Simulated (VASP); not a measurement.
# Mg3Fe (Pmm2) in VASP: notebook, part 2 of 3

VASP 6.6.1. Earlier steps stand in the parts before.

**3. Relaxation of cell and atoms, PBE+U, collinear spin, ferromagnetic start**

Input file INCAR:

```
PREC = Accurate
ENCUT = 600
EDIFF = 1E-6
ISMEAR = -1
SIGMA = 0.05
LREAL = F
LASPH = T
NELM = 150
ALGO = Normal
ISIF = 3
LWAVE = F
LCHARG = F
ISPIN = 2
MAGMOM = 3 0 0 0
LORBIT = 11
LMAXMIX = 4
LDAU = T
LDAUTYPE = 2
LDAUL = 2 -1
LDAUU = 3 0
LDAUJ = 0 0
LDAUPRINT = 1
GGA = PE
IBRION = 2
NSW = 40
EDIFFG = -0.01
```

Input file KPOINTS:

```
Automatic mesh
0
Gamma
  7 5 4
```

Input file POSCAR:

```
Mg3Fe
1.0
    2.9333910000      0.0000000000      0.0000000000
    0.0000000000      4.6695680000      0.0000000000
    0.0000000000      0.0000000000      5.1488220000
Fe Mg
1 3
Direct
    0.0000000000      0.0000000000      0.1588130000
    0.0000000000      0.5000000000      0.8578410000
    0.5000000000      0.5000000000      0.3201740000
    0.5000000000      0.0000000000      0.6631730000
```

Potentials or basis: VASP PAW PBE potentials, release 64 (Fe, Mg).

On the command line:

```console
$ cat potpaw_PBE.64/Fe/POTCAR potpaw_PBE.64/Mg/POTCAR > POTCAR
$ mpirun -np 1 vasp_std > vasp.out
```

OUTCAR:

```text
PREC = Accurate
   ENCUT = 600
   EDIFF = 1E-6
   ISMEAR = -1
   LREAL = F
   LASPH = T
   NELM = 150
   ISIF = 3
   ISPIN = 2
   LORBIT = 11
   GGA = PE
   IBRION = 2
   NSW = 40
   EDIFFG = -0.01

 ion  position               nearest neighbor table
   1  0.000  0.000  0.159-   2 2.80   2 2.80   3 2.88   3 2.88   3 2.88   3 2.88   4 2.94   4 2.94
                             4 2.98   4 2.98
   2  0.000  0.500  0.858-   3 2.80   3 2.80   1 2.80   1 2.80   4 2.93   4 2.93   4 2.93   4 2.93
                             3 3.13   3 3.13
   3  0.500  0.500  0.320-   2 2.80   2 2.80   1 2.88   1 2.88   1 2.88   1 2.88   4 2.93   4 2.93
                             2 3.13   2 3.13
   4  0.500  0.000  0.663-   3 2.93   3 2.93   2 2.93   2 2.93   2 2.93   2 2.93   1 2.94   1 2.94
                             1 2.98   1 2.98

  LATTYP: Found a simple orthorhombic cell.
 ALAT       =     2.9333910000
 B/A-ratio  =     1.5918668872
 C/A-ratio  =     1.7552457207

  Lattice vectors:

 A1 = (   2.9333910000,   0.0000000000,   0.0000000000)
 A2 = (   0.0000000000,   4.6695680000,   0.0000000000)
 A3 = (   0.0000000000,   0.0000000000,   5.1488220000)

Analysis of symmetry for initial positions (statically):
=====================================================================
 Subroutine PRICEL returns:
 Original cell was already a primitive cell.

 Routine SETGRP: Setting up the symmetry group for a
 simple orthorhombic supercell.

 Subroutine GETGRP returns: Found  4 space group operations
 (whereof  4 operations were pure point group operations)
 out of a pool of  8 trial point group operations.

The static configuration has the point symmetry C_2v.

Analysis of symmetry for dynamics (positions and initial velocities):
=====================================================================
 Subroutine PRICEL returns:
 Original cell was already a primitive cell.

 Routine SETGRP: Setting up the symmetry group for a
 simple orthorhombic supercell.

 Subroutine GETGRP returns: Found  4 space group operations
 (whereof  4 operations were pure point group operations)
 out of a pool of  8 trial point group operations.

The dynamic configuration has the point symmetry C_2v.

Analysis of structural, dynamic, and magnetic symmetry:
=====================================================================
 Subroutine PRICEL returns:
 Original cell was already a primitive cell.

 Routine SETGRP: Setting up the symmetry group for a
 simple orthorhombic supercell.

 Subroutine GETGRP returns: Found  4 space group operations
 (whereof  4 operations were pure point group operations)
 out of a pool of  8 trial point group operations.

The overall configuration has the point symmetry C_2v.

 Subroutine INISYM returns: Found  4 space group operations
 (whereof  4 operations are pure point group operations),
 and found     1 'primitive' translations

[... 148 lines left out ...]
  ext. energy  EPLUGINS =         0.00000000
  ---------------------------------------------------
  free energy    TOTEN  =        -9.83737071 eV

  energy without entropy =       -9.82525562  energy(sigma->0) =       -9.83131317

------------------------ aborting loop because EDIFF is reached ----------------------------------------

  FORCE on cell =-STRESS in cart. coord.  units (eV):
  Direction    XX          YY          ZZ          XY          YZ          ZX
  --------------------------------------------------------------------------------------
  -------------------------------------------------------------------------------------
  Total        2.4872850      3.4438505      2.9369607      0.0000000      0.0000000      0.0000000
  in kB       56.5043134     78.2348655     66.7197155      0.0000000      0.0000000      0.0000000
  external PRESSURE =      67.1529648 kB  Pullay stress =       0.0000000 kB
[... 95 lines left out ...]
  FREE ENERGIE OF THE ION-ELECTRON SYSTEM (eV)
  ---------------------------------------------------
  free  energy   TOTEN  =       -10.0203464811 eV

  energy  without entropy=      -10.0074706790  energy(sigma->0) =      -10.01390858

[... ionic steps 4 to 15 ...]

--------------------------------------- Ionic step       16  -------------------------------------------

 number of electron      13.9999996 magnetization       2.9496473

------------------------ aborting loop because EDIFF is reached ----------------------------------------
[... 65 lines left out ...]
  FREE ENERGIE OF THE ION-ELECTRON SYSTEM (eV)
  ---------------------------------------------------
  free  energy   TOTEN  =       -10.0244106617 eV

  energy  without entropy=      -10.0116616047  energy(sigma->0) =      -10.01803613

atom =   1  type =  1  l = 2

 onsite density matrix

spin component  1

  0.9255  0.0000  0.0000  0.0000  0.0000
  0.0000  0.9198  0.0000  0.0000  0.0000
  0.0000  0.0000  0.9038  0.0000 -0.0086
  0.0000  0.0000  0.0000  0.9267  0.0000
  0.0000  0.0000 -0.0086  0.0000  0.9060

spin component  2

  0.0456  0.0000  0.0000  0.0000  0.0000
  0.0000  0.0364  0.0000  0.0000  0.0000
  0.0000  0.0000  0.7392  0.0000  0.0635
  0.0000  0.0000  0.0000  0.0482  0.0000
  0.0000  0.0000  0.0635  0.0000  0.6952

 occupancies and eigenvectors

  o =  0.0364  v =  0.0000  0.0000  0.0000  0.0000  0.0000  0.0000  1.0000  0.0000  0.0000  0.0000      0.0000  0.0000  0.0000  0.0000  0.0000  0.0000  0.0000  0.0000  0.0000  0.0000
  o =  0.0456  v =  0.0000  0.0000  0.0000  0.0000  0.0000  1.0000  0.0000  0.0000  0.0000  0.0000      0.0000  0.0000  0.0000  0.0000  0.0000  0.0000  0.0000  0.0000  0.0000  0.0000
  o =  0.0482  v =  0.0000  0.0000  0.0000  0.0000  0.0000  0.0000  0.0000  0.0000 -1.0000 -0.0000      0.0000  0.0000  0.0000  0.0000  0.0000  0.0000  0.0000  0.0000  0.0000  0.0000
  o =  0.6500  v =  0.0000  0.0000  0.0000  0.0000  0.0000  0.0000  0.0000 -0.5802 -0.0000  0.8145      0.0000  0.0000  0.0000  0.0000  0.0000  0.0000  0.0000  0.0000  0.0000  0.0000
  o =  0.7844  v =  0.0000  0.0000  0.0000  0.0000  0.0000  0.0000  0.0000 -0.8145  0.0000 -0.5802      0.0000  0.0000  0.0000  0.0000  0.0000  0.0000  0.0000  0.0000  0.0000  0.0000
  o =  0.8963  v =  0.0000  0.0000 -0.7507  0.0000 -0.6606  0.0000  0.0000  0.0000  0.0000  0.0000      0.0000  0.0000  0.0000  0.0000  0.0000  0.0000  0.0000  0.0000  0.0000  0.0000
  o =  0.9135  v =  0.0000  0.0000 -0.6606  0.0000  0.7507  0.0000  0.0000  0.0000  0.0000  0.0000      0.0000  0.0000  0.0000  0.0000  0.0000  0.0000  0.0000  0.0000  0.0000  0.0000
  o =  0.9198  v =  0.0000  1.0000  0.0000  0.0000  0.0000  0.0000  0.0000  0.0000  0.0000  0.0000      0.0000  0.0000  0.0000  0.0000  0.0000  0.0000  0.0000  0.0000  0.0000  0.0000
  o =  0.9255  v =  1.0000  0.0000  0.0000  0.0000  0.0000  0.0000  0.0000  0.0000  0.0000  0.0000      0.0000  0.0000  0.0000  0.0000  0.0000  0.0000  0.0000  0.0000  0.0000  0.0000
  o =  0.9267  v =  0.0000  0.0000  0.0000  1.0000  0.0000  0.0000  0.0000  0.0000  0.0000  0.0000      0.0000  0.0000  0.0000  0.0000  0.0000  0.0000  0.0000  0.0000  0.0000  0.0000

--------------------------------------- Ionic step       18  -------------------------------------------

 number of electron      13.9999996 magnetization       2.9500597

 Free energy of the ion-electron system (eV)
  ---------------------------------------------------
  ext. energy  EPLUGINS =         0.00000000
  ---------------------------------------------------
  free energy    TOTEN  =       -10.02444499 eV

  energy without entropy =      -10.01172602  energy(sigma->0) =      -10.01808551

 E-fermi :   3.0761     XC(G=0):  -9.2539

 val. band max:        3.0530769959   @ k =   0.4286   0.2000   0.5000
 cond. band min:       3.1034045415   @ k =   0.2857   0.0000   0.0000
 fundamental gap:      0.0503275457
 Fermi energy:         3.0761004920

 spin component 1

 k-point     1 :       0.0000    0.0000    0.0000
  band No.  band energies     occupation
      1      -4.1286      1.00000
      2      -0.9165      1.00000
      3      -0.7451      1.00000
      4      -0.6173      1.00000
      5      -0.5350      1.00000
      6      -0.5295      1.00000
      7       1.1895      1.00000
      8       1.5921      1.00000
      9       1.7513      1.00000
     10       3.2427      0.03452
     11       6.4860      0.00000
     12       7.4025      0.00000
[... 788 lines left out ...]
  FREE ENERGIE OF THE ION-ELECTRON SYSTEM (eV)
  ---------------------------------------------------
  free  energy   TOTEN  =       -10.0244449925 eV

  energy  without entropy=      -10.0117260227  energy(sigma->0) =      -10.01808551

 reached required accuracy - stopping structural energy minimisation

 total charge

# of ion       s       p       d       tot
------------------------------------------
    1        0.373   0.272   6.129   6.773
    2        0.216   0.147   0.015   0.378
    3        0.211   0.143   0.015   0.369
    4        0.205   0.143   0.015   0.363
--------------------------------------------------
tot          1.004   0.705   6.174   7.883

 magnetization (x)

# of ion       s       p       d       tot
------------------------------------------
    1        0.030   0.009   3.014   3.053
    2       -0.001   0.000  -0.001  -0.002
    3       -0.010  -0.005  -0.001  -0.016
    4       -0.010  -0.008  -0.001  -0.019
--------------------------------------------------
tot          0.009  -0.004   3.011   3.016
```

OSZICAR:

```text
N       E                     dE             d eps       ncg     rms          rms(c)
DAV:   1     0.430360812824E+02    0.43036E+02   -0.53696E+03  1872   0.102E+03
DAV:   2    -0.864446013739E+01   -0.51681E+02   -0.45364E+02  1892   0.163E+02
[... 146 lines left out ...]
DAV:   1    -0.100247772886E+02   -0.36646E-03   -0.70474E-03  2321   0.121E+00    0.175E-01
DAV:   2    -0.100248902738E+02   -0.11299E-03   -0.69517E-03  2417   0.147E+00    0.244E-01
DAV:   3    -0.100244477977E+02    0.44248E-03   -0.18354E-03  2437   0.807E-01    0.302E-02
DAV:   4    -0.100244476146E+02    0.18309E-06   -0.57527E-05  2548   0.762E-02    0.138E-02
DAV:   5    -0.100244450933E+02    0.25213E-05   -0.30171E-06  1853   0.163E-02    0.510E-03
DAV:   6    -0.100244449925E+02    0.10083E-06   -0.51689E-07  1011   0.760E-03
  18 F= -.10024445E+02 E0= -.10018086E+02  d E =-.289200E-05  mag=     2.9501
```

CONTCAR:

```text
Mg3Fe
   1.00000000000000
     3.0414679417721913    0.0000000000000000    0.0000000000000000
     0.0000000000000000    4.8996074551890594    0.0000000000000000
     0.0000000000000000    0.0000000000000000    5.3232468209535773
  Fe              Mg
     1     3
Direct
     0.0000000000000000    0.0000000000000000    0.1656112252178081
     0.0000000000000000    0.5000000000000000    0.8468169581760306
     0.5000000000000000    0.5000000000000000    0.3257093014119946
     0.5000000000000000    0.0000000000000000    0.6618635151941714

  0.00000000E+00  0.00000000E+00  0.00000000E+00
  0.00000000E+00  0.00000000E+00  0.00000000E+00
  0.00000000E+00  0.00000000E+00  0.00000000E+00
  0.00000000E+00  0.00000000E+00  0.00000000E+00
```

It took 9.6 min on 1 thread of Intel Xeon Platinum 8375C at 2.90GHz (Ice Lake), shared host; peak memory 0.27 GiB.

Results:

| Property | Result |
| --- | --- |
| Free energy | -10.0244 eV |
| Relaxed volume | 19.83 Å³/atom |
| Relaxed cell | a = 3.041 Å, b = 4.900 Å, c = 5.323 Å, α = 90.00°, β = 90.00°, γ = 90.00° |
| Space group after relaxing (to 0.05 Å) | Pmm2 (No. 25) |
| Energy gained by relaxing | 46.8 meV/atom |
| Ionic steps | 18 |
| Pressure after relaxing | 0.0 GPa |
| Largest force after relaxing | 0.010 eV/Å |
| Band gap on the k mesh | none (metal or under the smearing width) |
| Net moment | 2.95 μB per cell |
| Site moments | Fe +3.05; Mg -0.00, -0.02 μB |
| Valence electrons inside the program's atomic spheres | Fe 6.77; Mg 0.38, 0.37, 0.36 |

Forces on the atoms (eV/Å):
```
Fe   0.000  0.000 -0.007
Mg   0.000  0.000 -0.003
Mg   0.000  0.000  0.001
Mg   0.000  0.000  0.010
```

The path:
| step | energy change (eV) | largest force (eV/Å) | pressure (GPa) | volume (Å³) |
| --- | --- | --- | --- | --- |
| 1 | 0.0000 | 0.4516 | 6.72 | 70.53 |
| 2 | -0.1803 | 0.1703 | 0.53 | 78.34 |
| 3 | -0.1830 | 0.1404 | -0.10 | 79.48 |
| 4 | -0.1849 | 0.0992 | -0.06 | 79.37 |
| 5 | -0.1865 | 0.0351 | 0.07 | 79.15 |
| 6 | -0.1865 | 0.0374 | 0.07 | 79.16 |
| 7 | -0.1867 | 0.0278 | 0.01 | 79.29 |
| 8 | -0.1867 | 0.0237 | -0.06 | 79.41 |
| 9 | -0.1869 | 0.0164 | -0.05 | 79.33 |
| 10 | -0.1870 | 0.0145 | 0.08 | 79.13 |
| 11 | -0.1870 | 0.0126 | 0.01 | 79.18 |
| 12 | -0.1870 | 0.0140 | 0.06 | 79.17 |
| 13 | -0.1871 | 0.0111 | 0.02 | 79.28 |
| 14 | -0.1871 | 0.0114 | 0.00 | 79.29 |
| 15 | -0.1871 | 0.0110 | -0.01 | 79.28 |
| 16 | -0.1871 | 0.0115 | 0.05 | 79.28 |
| 17 | -0.1870 | 0.0066 | -0.09 | 79.45 |
| 18 | -0.1871 | 0.0098 | -0.03 | 79.33 |

Final structure:
```
Fe Mg
1.0
     3.04147    0.00000    0.00000
     0.00000    4.89961    0.00000
     0.00000    0.00000    5.32325
Fe Mg
1 3
Direct
  0.00000 0.00000 0.16561
  0.00000 0.50000 0.84682
  0.50000 0.50000 0.32571
  0.50000 0.00000 0.66186
```

Eigenvalues of the final occupation matrices:
```
    site  spin  trace               eigenvalues
site 1 d     1   4.58  0.90 0.91 0.92 0.93 0.93
site 1 d     2   1.56  0.04 0.05 0.05 0.65 0.78
```

Caveat: the U is typed as a test and isn't derived for this compound. The state reached can hang on the start; a lower one may exist.

**4. Relaxation of cell and atoms, PBE+U, collinear spin, ferromagnetic start**

Changes to INCAR since step 3:

```diff
@@ -19,3 +19,3 @@
 LDAUL = 2 -1
-LDAUU = 3 0
+LDAUU = 4 0
 LDAUJ = 0 0
```

KPOINTS is that of step 3.

POSCAR is that of step 3.

On the command line:

```console
$ cat potpaw_PBE.64/Fe/POTCAR potpaw_PBE.64/Mg/POTCAR > POTCAR
$ mpirun -np 1 vasp_std > vasp.out
```

Wall time 20 min (1 thread of Intel Xeon Platinum 8375C at 2.90GHz (Ice Lake), shared host); peak memory 0.28 GiB.

It converged, with:

```yaml
Free_energy: -9.3268 eV
Relaxed_volume: 20.48 Å³/atom
Relaxed_cell: a = 3.055 Å, b = 4.998 Å, c = 5.364 Å, α = 90.00°, β = 90.00°, γ = 90.00°
Space_group_after_relaxing_to_0.05_Å: Pmm2 (No. 25)
Energy_gained_by_relaxing: 69.1 meV/atom
Ionic_steps: 14
Pressure_after_relaxing: 0.0 GPa
Largest_force_after_relaxing: 0.008 eV/Å
Band_gap_on_the_k_mesh: none (metal or under the smearing width)
Net_moment: 3.39 μB per cell
Site_moments: Fe +3.44; Mg -0.00, -0.02, -0.01 μB
Valence_electrons_inside_the_program's_atomic_spheres: Fe 6.67; Mg 0.37, 0.36
```

Forces on the atoms (eV/Å):
```
Fe   0.000  0.000  0.004
Mg   0.000  0.000 -0.007
Mg   0.000  0.000 -0.005
Mg   0.000  0.000  0.008
```

Step by step:
```tsv
step	energy change (eV)	largest force (eV/Å)	pressure (GPa)	volume (Å³)
1	0.0000	0.5416	7.92	70.53
2	-0.2591	0.1999	1.03	79.80
3	-0.2674	0.1334	-0.28	82.37
4	-0.2675	0.1410	-0.15	82.06
5	-0.2720	0.1033	-0.09	81.97
6	-0.2756	0.0108	0.15	81.68
7	-0.2760	0.0321	0.08	81.77
8	-0.2761	0.0278	0.08	81.76
9	-0.2764	0.0145	-0.01	81.93
10	-0.2764	0.0125	0.02	81.95
11	-0.2763	0.0106	-0.06	82.00
12	-0.2764	0.0121	-0.10	81.97
13	-0.2764	0.0125	-0.02	81.96
14	-0.2764	0.0077	-0.02	81.92
```

Final structure:
```
Fe Mg
1.0
     3.05531    0.00000    0.00000
     0.00000    4.99829    0.00000
     0.00000    0.00000    5.36407
Fe Mg
1 3
Direct
  0.00000 0.00000 0.16205
  0.00000 0.50000 0.84659
  0.50000 0.50000 0.33035
  0.50000 0.00000 0.66101
```

Levels at points of the mesh, in eV from the Fermi level:
Spin up:
```tsv
k point	band 7	band 8	band 9	band 10	band 11	band 12
(0.00, 0.00, 0.00)	-1.96	-1.81	-1.54	-0.51	3.06	3.99
(0.00, 0.00, 0.50)	-4.41	-0.37	0.03	0.23	0.77	4.34
```
Spin down:
```
           k point  band 2  band 3  band 4  band 5  band 6  band 7  band 8  band 9
(0.00, 0.00, 0.00)   -2.97   -2.02   -1.82   -1.52   -0.94   -0.20    1.90    2.23
(0.00, 0.00, 0.50)   -5.79   -2.51   -1.19   -0.62   -0.23    0.40    1.47    1.91
```

Eigenvalues of the final occupation matrices:
```csv
site,spin,trace,eigenvalues
site 1 d,1,4.69,0.93 0.94 0.94 0.94 0.94
site 1 d,2,1.32,0.04 0.07 0.08 0.26 0.86
```

Caveat: the volume moved by over 15 % at a fixed basis, so the end points are rough; the U is typed as a test and isn't derived for this compound.

(Part 2 of 3 ends here.)
